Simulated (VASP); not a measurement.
Write the native input for VASP 6.6.1 that does the following.

```
Task                   : band structure
Functional             : PBE
Potentials or basis    : VASP PAW PBE potentials, release 64 (Ce, Sn_d, Cu)
Cutoff                 : 520 eV
k mesh                 : 7 × 7 × 4
Occupations            : fermi-dirac, width 0.05 eV
Spin                   : collinear spin, ferromagnetic start
Starting moments       : [1.0, 1.0, 0.0, 0.0, 0.6, 0.6] μB
Further INCAR settings : ALGO = Normal; EDIFF = 1e-06; NBANDS = 50
```

The structure of CeCuSn lies in POSCAR:

```
CeCuSn
1.0
    4.5826714591      0.0000000000      0.0000000000
   -2.2913357295      3.9687099008      0.0000000000
    0.0000000000      0.0000000000      7.6872194800
Ce Sn Cu
2 2 2
Direct
    0.0000000000      0.0000000000      0.4876965700
    0.0000000000      0.0000000000      0.9876965700
    0.3333333333      0.6666666667      0.7252977200
    0.6666666667      0.3333333333      0.2252977200
    0.6666666667      0.3333333333      0.7946503500
    0.3333333333      0.6666666667      0.2946503500
```

The cell is a database's computed one.

The input as run:

INCAR

```
  PREC = Accurate
  ENCUT = 520
  EDIFF = 1E-6
  ISMEAR = -1
  SIGMA = 0.05
  LREAL = F
  LASPH = T
  NELM = 150
  ALGO = Normal
  ISIF = 2
  LWAVE = F
  LCHARG = F
  ISPIN = 2
  MAGMOM = 1 1 0 0 0.6 0.6
  LORBIT = 11
  LMAXMIX = 6
  GGA = PE
  NBANDS = 50
```

KPOINTS

```
regular mesh
0
Gamma
  7 7 4
```

KPOINTS_OPT

```
path GMKGALHA,LM,KH
20
line-mode
reciprocal
 0.0000000000  0.0000000000  0.0000000000  G
 0.5000000000  0.0000000000  0.0000000000  M

 0.5000000000  0.0000000000  0.0000000000  M
 0.3333333333  0.3333333333  0.0000000000  K

 0.3333333333  0.3333333333  0.0000000000  K
 0.0000000000  0.0000000000  0.0000000000  G

 0.0000000000  0.0000000000  0.0000000000  G
 0.0000000000  0.0000000000  0.5000000000  A

 0.0000000000  0.0000000000  0.5000000000  A
 0.5000000000  0.0000000000  0.5000000000  L

 0.5000000000  0.0000000000  0.5000000000  L
 0.3333333333  0.3333333333  0.5000000000  H

 0.3333333333  0.3333333333  0.5000000000  H
 0.0000000000  0.0000000000  0.5000000000  A

 0.5000000000  0.0000000000  0.5000000000  L
 0.5000000000  0.0000000000  0.0000000000  M

 0.3333333333  0.3333333333  0.0000000000  K
 0.3333333333  0.3333333333  0.5000000000  H
```

Potentials or basis: VASP PAW PBE potentials, release 64 (Ce, Sn_d, Cu).

Launch:

```console
$ cat potpaw_PBE.64/Ce/POTCAR potpaw_PBE.64/Sn_d/POTCAR potpaw_PBE.64/Cu/POTCAR > POTCAR
$ mpirun -np 1 vasp_std > vasp.out
```

It gave:

- Pressure: 0.5 GPa
- Largest force: 0.038 eV/Å
- Band gap along the path: none (metal or under the smearing width)
- Net moment: 1.93 μB per cell
- Site moments: Ce +0.82; Sn -0.01; Cu +0.01 μB
- Valence electrons inside the program's atomic spheres: Ce 9.61; Sn 12.44; Cu 9.93

Caveat: the magnetic or orbital state may not be the lowest; spin-orbit coupling is left out, which moves the levels of the heavy elements; without U or exact exchange the f levels are misplaced, which can shift volumes.

It took 55 min on 1 thread of Intel(R) Xeon(R) Platinum 8375C CPU @ 2.90GHz (Ice Lake), with other jobs on the host, peak memory 0.59 GiB.
